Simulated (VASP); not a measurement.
RbLuS2, 4 atoms in the cell. It takes space group R-3m (No. 166, trigonal). Conventional cell: a = 3.991 Å, b = 3.991 Å, c = 22.838 Å, α = 90.00°, β = 90.00°, γ = 120.00°. Rb (site symmetry -3m) has 6 S at 3.29 Å as nearest neighbours. Lu (site symmetry -3m) is surrounded by 6 S at 2.72 Å. S (site symmetry 3m) has 3 Lu at 2.72 Å as nearest neighbours. 

```yaml
Program: VASP 6.6.1
Task: single point
Functional: PBE
Potentials_or_basis: VASP PAW PBE potentials, release 64 (Rb_sv, Lu, S)
Cutoff: 520 eV
k_mesh: 5 × 5 × 5
Occupations: gaussian, width 0.01 eV
Spin: no spin polarisation
Dipole_correction: no
Further_INCAR_settings: ALGO = Normal; EDIFF = 1e-07; NBANDS = 31
```

Potentials or basis: VASP PAW PBE potentials, release 64 (Rb_sv, Lu, S).

Command:

```console
$ cat potpaw_PBE.64/Rb_sv/POTCAR potpaw_PBE.64/Lu/POTCAR potpaw_PBE.64/S/POTCAR > POTCAR
$ mpirun -np 1 vasp_std > vasp.out
```

Hardware: 1 thread of Intel(R) Xeon(R) Platinum 8488C (Sapphire Rapids), with other jobs on the host.

Question: How long does it take, and how much memory?

Answer: Wall time 4.7 min on 1 thread of Intel(R) Xeon(R) Platinum 8488C (Sapphire Rapids) (shared host), peak memory 0.54 GiB. Counts: scf iterations 17, k points 19.
